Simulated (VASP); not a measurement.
# A VASP 6.6.1 single-point calculation on H4BrN

INCAR

```
GGA = AM
NSW = 0
LWAVE = .FALSE.
ISMEAR = -1
LCHARG = .FALSE.
NBANDS = 17
ISIF = 2
LREAL = .FALSE.
SIGMA = 0.02
LASPH = .TRUE.
IBRION = -1
NELM = 99
PREC = Accurate
ENCUT = 520
EDIFF = 1E-7
```

KPOINTS

```
KPOINTS created by Atomic Simulation Environment
0
Gamma
6 6 6
0 0 0
```

POSCAR

```
H  Br N
 1.0000000000000000
     4.2245015281000002    0.0000000000000000    0.0000000000000000
     0.0000000000000000    4.2245015281000002    0.0000000000000000
     0.0000000000000000    0.0000000000000000    3.9857548146999999
 H   Br  N
   4   1   1
Cartesian
  0.5987073461527486  0.5987073461527486  0.5903460119578320
  0.5987073461527486  3.6257941819472523  3.3954088027421681
  3.6257941819472523  3.6257941819472523  0.5903460119578320
  3.6257941819472523  0.5987073461527486  3.3954088027421681
  2.1122507640500001  2.1122507640500001  1.9928774073500000
 -0.0000000000000000  0.0000000000000000  0.0000000000000000
```

The recommended PBE PAW datasets give the neutral cell 16 valence electrons.

Command

```
mpirun -np 1 vasp_std
```

Question: How does this run end, and what does it give?

Answer: It converged. Results: gap between bands v and c on the k mesh 3.65 eV; least direct gap on the k mesh 3.73 eV; pressure 0.2 GPa; largest force 0.50 eV/Å. Band v is the last that the valence electrons fill when counted band by band, and c is the next.

OSZICAR

```
N       E                     dE             d eps       ncg     rms          rms(c)
DAV:   1     0.554754623937E+02    0.55475E+02   -0.63315E+03  1360   0.792E+02
DAV:   2    -0.228506260338E+02   -0.78326E+02   -0.72234E+02  1902   0.157E+02
DAV:   3    -0.282748719127E+02   -0.54242E+01   -0.53976E+01  1579   0.424E+01
DAV:   4    -0.283155981246E+02   -0.40726E-01   -0.40715E-01  1781   0.445E+00
DAV:   5    -0.283158376633E+02   -0.23954E-03   -0.23953E-03  1690   0.332E-01    0.824E+00
DAV:   6    -0.267484031124E+02    0.15674E+01   -0.24322E+00  1571   0.105E+01    0.402E+00
DAV:   7    -0.266733197401E+02    0.75083E-01   -0.34978E-01  1525   0.371E+00    0.250E+00
DAV:   8    -0.266717031795E+02    0.16166E-02   -0.46150E-02  1502   0.143E+00    0.289E-01
DAV:   9    -0.266715776732E+02    0.12551E-03   -0.32888E-03  1813   0.525E-01    0.123E-01
DAV:  10    -0.266729190613E+02   -0.13414E-02   -0.13996E-03  1401   0.267E-01    0.687E-02
DAV:  11    -0.266729976433E+02   -0.78582E-04   -0.66611E-05  1676   0.574E-02    0.371E-02
DAV:  12    -0.266730510533E+02   -0.53410E-04   -0.88540E-05  1400   0.599E-02    0.543E-03
DAV:  13    -0.266730533327E+02   -0.22794E-05   -0.31751E-06  1760   0.142E-02    0.259E-03
DAV:  14    -0.266730536140E+02   -0.28125E-06   -0.42230E-07  1465   0.444E-03    0.822E-04
DAV:  15    -0.266730536600E+02   -0.46015E-07   -0.54823E-08  1282   0.157E-03
   1 F= -.26673054E+02 E0= -.26673054E+02  d E =-.108077E-10
```

On sound settings PBE gives a gap of 3.61 eV on its mesh and a pressure of 0.1 GPa for the intended cell.

Time and hardware: the VASP run behind this (6 atoms in its input) needed 32 s (wall time) on one MPI rank of Intel Xeon Platinum 8488C. The host was shared with other jobs, which can slow a run.
